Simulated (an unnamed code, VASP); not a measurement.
# AlGa3N4 (Pm): VASP beside the unnamed code, part 2 of 2

Wanted: the spread between two codes on one cell, functional and k mesh. The cell is taken from a series of runs on this material, whose earlier steps may have relaxed, scaled, displaced or heated it; both programs get it as it stands.

VASP 6.6.1 and the unnamed code.

So far: The structure; the unnamed code: relaxation of cell and atoms, r2SCAN.

## 3. VASP: relaxation of cell and atoms, r2SCAN

Level of this step: r2SCAN; plane waves and PAW (Al, Ga_d, N) (VASP).

The same cell, functional, mesh and smearing now go to VASP, with its own data sets.

Lines of VASP's logs that name or quote its potential files are left out.

File INCAR:

```
SYSTEM = AlGa3N4
PREC = Accurate
ENCUT = 660
EDIFF = 1E-07
NELM = 120
ISMEAR = -1
SIGMA = 0.01
LREAL = .FALSE.
ALGO = Normal
METAGGA = R2SCAN
LASPH = .TRUE.
NBANDS = 39
LORBIT = 11
LWAVE = .FALSE.
LCHARG = .FALSE.
ISIF = 3
IBRION = 2
NSW = 80
EDIFFG = -0.005
GGA_COMPAT = .FALSE.
NELMIN = 4
EFERMI = MIDGAP
LMIXTAU = .TRUE.
KPAR = 2
```

File POSCAR:

```
AlGa3N4
1.0
    5.1455900000      0.0000000000      0.0000000000
    0.0000000000      3.1670780000      0.0000000000
   -0.0037170000      0.0000000000      5.4836530000
Al Ga N
1 3 4
Direct
    0.0005010836      0.5000000000      0.6673044410
    0.4991392123      0.5000000000      0.3351464799
    0.4991348008      0.0000000000      0.8313263075
    0.9999082549      0.0000000000      0.1662408252
    0.1192383383      0.5000000000      0.3412971244
    0.1168288785      0.0000000000      0.8252646548
    0.6202469655      0.0000000000      0.1661509217
    0.6326019455      0.5000000000      0.6672705220
```

File KPOINTS:

```
Automatic mesh
0
Gamma
5 8 5
0 0 0
```

PAW data sets: Al, Ga_d and N (PBE family, release 64).

Run with:

```
> mpirun -np 2 vasp_std
```

Numbers of over 12 decimals in the logs are rounded to 6 here.

What it wrote:

```text
[banner, memory and clock lines left out]
running    2 mpi-ranks, on    1 nodes
 distrk:  each k-point on    1 cores,    2 groups
 distr:  one band on    1 cores,    1 groups

 POSCAR found type information on POSCAR AlGaN
 POSCAR found :  3 types and       8 ions
|                                                                             |
|               ----> ADVICE to this user running VASP <----                  |
|                                                                             |
|     You enforced a specific xc type in the INCAR file but a different       |
|     [... a line on the potential file left out ...]
|     I HOPE YOU KNOW WHAT YOU ARE DOING!                                     |
|                                                                             |

 LDA part: xc-table for (None), standard interpolation
 POSCAR, INCAR and KPOINTS ok, starting setup
 FFT: planning ... GRIDC
 FFT: planning ... GRID_SOFT
 FFT: planning ... GRID
 WAVECAR not read
 entering main loop
       N       E                     dE             d eps       ncg     rms          rms(c)
DAV:   1     0.685615096629E+03    0.68562E+03   -0.33854E+04  5636   0.325E+03
DAV:   2     0.361764875559E+02   -0.64944E+03   -0.61284E+03  5251   0.783E+02
DAV:   3    -0.948894881024E+02   -0.13107E+03   -0.12728E+03  6002   0.235E+02
DAV:   4    -0.103863638129E+03   -0.89742E+01   -0.89048E+01  6709   0.650E+01
DAV:   5    -0.104123005561E+03   -0.25937E+00   -0.25888E+00  6360   0.110E+01    0.153E+01
DAV:   6    -0.871775941399E+02    0.16945E+02   -0.23511E+01  8455   0.614E+01    0.536E+00
DAV:   7    -0.836889259623E+02    0.34887E+01   -0.42223E+00  5701   0.141E+01    0.354E+00
DAV:   8    -0.891495633603E+02   -0.54606E+01   -0.42029E+00  7276   0.213E+01    0.318E+00
DAV:   9    -0.873131277661E+02    0.18364E+01   -0.11857E+00  6096   0.951E+00    0.116E+00
DAV:  10    -0.848807537616E+02    0.24324E+01   -0.78460E-01  5482   0.876E+00    0.202E-01
DAV:  11    -0.848951496554E+02   -0.14396E-01   -0.18327E-01  6055   0.463E+00    0.435E-01
DAV:  12    -0.849256349781E+02   -0.30485E-01   -0.15810E-02  7397   0.115E+00    0.424E-01
DAV:  13    -0.849198131957E+02    0.58218E-02   -0.30779E-03  7500   0.132E+00    0.201E-01
DAV:  14    -0.849195347986E+02    0.27840E-03   -0.91531E-03  6411   0.190E+00    0.380E-01
[...]
DAV:  18    -0.849307219392E+02   -0.62164E-04   -0.20404E-04  8658   0.320E-01    0.194E-02
DAV:  19    -0.849308183027E+02   -0.96364E-04   -0.10106E-04  5266   0.120E-01    0.136E-02
DAV:  20    -0.849308332428E+02   -0.14940E-04   -0.10806E-05  6321   0.340E-02    0.123E-02
DAV:  21    -0.849308303887E+02    0.28541E-05   -0.59740E-06  7679   0.594E-02    0.284E-03
DAV:  22    -0.849308324923E+02   -0.21037E-05   -0.19285E-06  7015   0.224E-02    0.561E-03
DAV:  23    -0.849308328111E+02   -0.31875E-06   -0.55550E-07  5873   0.896E-03    0.430E-03
DAV:  24    -0.849308330829E+02   -0.27186E-06   -0.18116E-07  3833   0.101E-02    0.178E-03
DAV:  25    -0.849308330047E+02    0.78231E-07   -0.21202E-07  3673   0.407E-03
   1 F= -.84930833E+02 E0= -.84930833E+02  d E =-.849308E+02
[...]
2 F= -.84930868E+02 E0= -.84930868E+02  d E =-.348391E-04
[...]
3 F= -.84930869E+02 E0= -.84930869E+02  d E =-.355549E-04
[...]
4 F= -.84930868E+02 E0= -.84930868E+02  d E =-.354187E-04
 curvature:  -0.41 expect dE=-0.317E-05 dE for cont linesearch -0.140E-08
 trial: gam= 0.11309 g(F)=  0.712E-05 g(S)=  0.611E-06 ort =-0.499E-06 (trialstep = 0.964E+00)
 search vector abs. value=  0.855E-05
 bond charge predicted
       N       E                     dE             d eps       ncg     rms          rms(c)
DAV:   1    -0.849308708372E+02   -0.23457E-05   -0.11501E-03  5316   0.238E-01    0.120E-02
DAV:   2    -0.849308739563E+02   -0.31191E-05   -0.59144E-05  6162   0.902E-02    0.568E-03
DAV:   3    -0.849308740739E+02   -0.11762E-06   -0.72103E-06  7602   0.238E-02    0.215E-03
DAV:   4    -0.849308744848E+02   -0.41092E-06   -0.11054E-06  6658   0.186E-02    0.769E-04
DAV:   5    -0.849308746214E+02   -0.13658E-06   -0.36542E-07  5306   0.695E-03    0.449E-04
DAV:   6    -0.849308745856E+02    0.35785E-07   -0.92049E-08  3004   0.389E-03
   5 F= -.84930875E+02 E0= -.84930875E+02  d E =-.616222E-05
 trial-energy change:   -0.000006  1 .order   -0.000005   -0.000007   -0.000003
 step:   1.1590(harm=  1.4971)  dis= 0.00030  next Energy=   -84.930875 (dE=-0.644E-05)
 reached required accuracy - stopping structural energy minimisation
```

From OUTCAR (step 3):

```text
ion  position               nearest neighbor table
   1  0.001  0.500  0.667-   5 1.89   8 1.89   6 1.90   6 1.90
   2  0.499  0.500  0.335-   7 1.94   7 1.94   8 1.95   5 1.96
   3  0.499  0.000  0.831-   7 1.94   8 1.95   8 1.95   6 1.97
   4  1.000  0.000  0.166-   5 1.95   5 1.95   7 1.95   6 1.96
   5  0.119  0.500  0.341-   1 1.89   4 1.95   4 1.95   2 1.96
   6  0.117  0.000  0.825-   1 1.90   1 1.90   4 1.96   3 1.97
   7  0.620  0.000  0.166-   2 1.94   2 1.94   3 1.94   4 1.95
   8  0.633  0.500  0.667-   1 1.89   2 1.95   3 1.95   3 1.95

  LATTYP: Found a simple monoclinic cell.
 ALAT       =     5.1455900000
 B/A-ratio  =     0.6154936557
 C/A-ratio  =     1.0656998050
 COS(beta)  =    -0.0006778327

 Subroutine GETGRP returns: Found  2 space group operations
 (whereof  2 operations were pure point group operations)

The static configuration has the point symmetry C_1h.

 Found     65 irreducible k-points:

   k-points           NKPTS =     65   k-points in BZ     NKDIM =     65   number of bands    NBANDS=     39

   dimension x,y,z NGX =    48 NGY =   28 NGZ =   48
   dimension x,y,z NGXF=    96 NGYF=   56 NGZF=   96

   ENCUT  =  660.0 eV  48.51 Ry    6.96 a.u.  10.78  6.63 11.49*2*pi/ulx,y,z

   NELECT =      62.0000    total number of electrons

 k-points in reciprocal lattice and weights: Automatic mesh
   0.00000000  0.00000000  0.00000000       0.005
   0.20000000  0.00000000  0.00000000       0.010
   0.40000000  0.00000000  0.00000000       0.010
   0.00000000  0.12500000  0.00000000       0.010
   0.20000000  0.12500000  0.00000000       0.020
   0.40000000  0.12500000  0.00000000       0.020
   0.00000000  0.25000000  0.00000000       0.010
   0.20000000  0.25000000  0.00000000       0.020
   0.40000000  0.25000000  0.00000000       0.020
[...]
-0.40000000  0.50000000  0.40000000       0.010
  -0.20000000  0.50000000  0.40000000       0.010

 average (electrostatic) potential at core
       1 -75.6929       2 -67.8989       3 -67.9270       4 -67.9754       5 -64.4076
       6 -64.2984       7 -64.5445       8 -64.3774

 E-fermi :   6.6957

 k-point     1 :       0.0000    0.0000    0.0000
  band No.  band energies     occupation
    ...
     27       4.1979      2.00000
     28       4.4132      2.00000
     29       5.1725      2.00000
     30       5.2327      2.00000
     31       5.2680      2.00000
     32       8.1233      0.00000
     33      10.5093      0.00000
     34      11.1194      0.00000
     35      11.6128      0.00000
     36      12.3443      0.00000
    ...

 k-point     2 :       0.2000    0.0000    0.0000
  band No.  band energies     occupation
    ...
     27       4.2345      2.00000
     28       4.2799      2.00000
     29       4.3848      2.00000
     30       5.1419      2.00000
     31       5.1761      2.00000
     32       8.9054      0.00000
     33      10.3834      0.00000
     34      10.7327      0.00000
     35      11.3359      0.00000
     36      13.3923      0.00000
    ...

 k-point     3 :       0.4000    0.0000    0.0000
  band No.  band energies     occupation
    ...
     27       3.7453      2.00000
     28       4.4563      2.00000
     29       4.5187      2.00000
     30       4.9571      2.00000
     31       4.9694      2.00000
     32       9.9357      0.00000
     33      10.2516      0.00000
     34      10.6199      0.00000
     35      11.0559      0.00000
     36      13.6400      0.00000
    ...

  Total        0.0052704      0.0061229      0.0066468      0.0000000      0.0000000     -0.0010201
  in kB        0.0944950      0.1097799      0.1191721      0.0000000      0.0000000     -0.0182895
  external PRESSURE =       0.1078157 kB  Pullay stress =       0.0000000 kB

  energy-cutoff  :      660.00
  volume of cell :       89.36
      direct lattice vectors                 reciprocal lattice vectors
     5.145336928  0.000000000 -0.000070595     0.194350734  0.000000000  0.000134312
     0.000000000  3.167112248  0.000000000     0.000000000  0.315745045  0.000000000
    -0.003789649  0.000000000  5.483667627     0.000002502  0.000000000  0.182359705

 POSITION                                       TOTAL-FORCE (eV/Angst)
 -----------------------------------------------------------------------------------
      0.00071      1.58356      3.65933         0.001788      0.000000      0.000131
      2.56657      1.58356      1.83813        -0.001911      0.000000      0.000525
      2.56522      0.00000      4.55840         0.001854      0.000000      0.000295
      5.14375      0.00000      0.91134        -0.002668      0.000000     -0.000166
      0.61236      1.58356      1.87099        -0.002675      0.000000     -0.000447
      0.59895      0.00000      4.52608         0.000514      0.000000     -0.000573
      3.19015      0.00000      0.91093        -0.001456      0.000000      0.001216
      3.25200      1.58356      3.65925         0.004554      0.000000     -0.000980
 -----------------------------------------------------------------------------------
    total drift:                               -0.044011      0.000000      0.002463

  FREE ENERGIE OF THE ION-ELECTRON SYSTEM (eV)
  ---------------------------------------------------
  free  energy   TOTEN  =       -84.9308745856 eV

  energy  without entropy=      -84.9308745856  energy(sigma->0) =      -84.93087459

 reached required accuracy - stopping structural energy minimisation

 total charge
# of ion       s       p       d       tot
------------------------------------------
    1        0.367   0.442   0.000   0.809
    2        0.756   0.890  10.199  11.845
    3        0.754   0.882  10.195  11.830
    4        0.751   0.872  10.189  11.812
    5        1.228   2.572   0.000   3.800
    6        1.227   2.588   0.000   3.814
    7        1.229   2.553   0.000   3.781
    8        1.228   2.576   0.000   3.804
--------------------------------------------------
tot          7.540  13.373  30.583  51.496

[... 3 further parts left out ...]
```

CONTCAR:

```
AlGa3N4
   1.00000000000000
     5.1453369283633483    0.0000000000000000   -0.0000705947457223
     0.0000000000000000    3.1671122481841998    0.0000000000000000
    -0.0037896492814352    0.0000000000000000    5.4836676272720153
  Al              Ga              N
     1     3     4
Direct
     0.0006298720823771    0.5000000000000000    0.6673143620327306
     0.4990619731781695    0.5000000000000000    0.3352063693133595
     0.4991655048455768    0.0000000000000000    0.8312745876919658
     0.9998136412472547    0.0000000000000000    0.1662039822786439
     0.1192647101717206    0.5000000000000000    0.3411944175236015
     0.1170144976163309    0.0000000000000000    0.8253755355030425
     0.6201296952987631    0.0000000000000000    0.1661245632418310
     0.6325195849598109    0.5000000000000000    0.6673074589148258
```

The run keeps the 2 symmetry operations of its start, so it cannot find a distortion of lower symmetry.

## 4. Side by side

Known differences besides the potentials themselves: VASP keeps PBE cores, the unnamed code makes them for the functional; the cutoff is 500 eV in the unnamed code and 660 eV in VASP; the unnamed code adds a Pulay correction to the stress that steers its cell, VASP none. Total energies have different zeros and are not compared.

Both answers:

```
                                         quantity  unnamed  VASP  difference
                                      volume (Å³)   89.04  89.36     -0.36 %
edge a after relaxation, in the typed setting (Å)   5.139  5.145     -0.12 %
edge b after relaxation, in the typed setting (Å)   3.163  3.167     -0.12 %
edge c after relaxation, in the typed setting (Å)   5.477  5.484     -0.12 %
```

## 5. Summary of results

- difference in volume (relaxation of cell and atoms, r2SCAN): -0.36 %

**Reading.** The difference in volume is -0.36 % (relaxation of cell and atoms, r2SCAN), within the 1.2 % picked in this series as the mark of a large difference, as far as the stopping tolerances let one tell. Such differences can come from data sets, numerical settings and the points named under the comparisons, not from the functional's error against experiment.

[Lines on the potential files, build, host, timing and source positions are cut from VASP's logs without a mark.]

[Logs are printed without paths, hosts, clocks, repeated set-up lines and the standing remarks that a program may print on its own settings, such as how far it seeks lower states.]

[Hosts, paths, dates, database ids (printed as entryN), source tags and the programs' standing remarks are cut or masked in the printed files.]

[VASP runs that did not converge can be left out without a line of their own.]
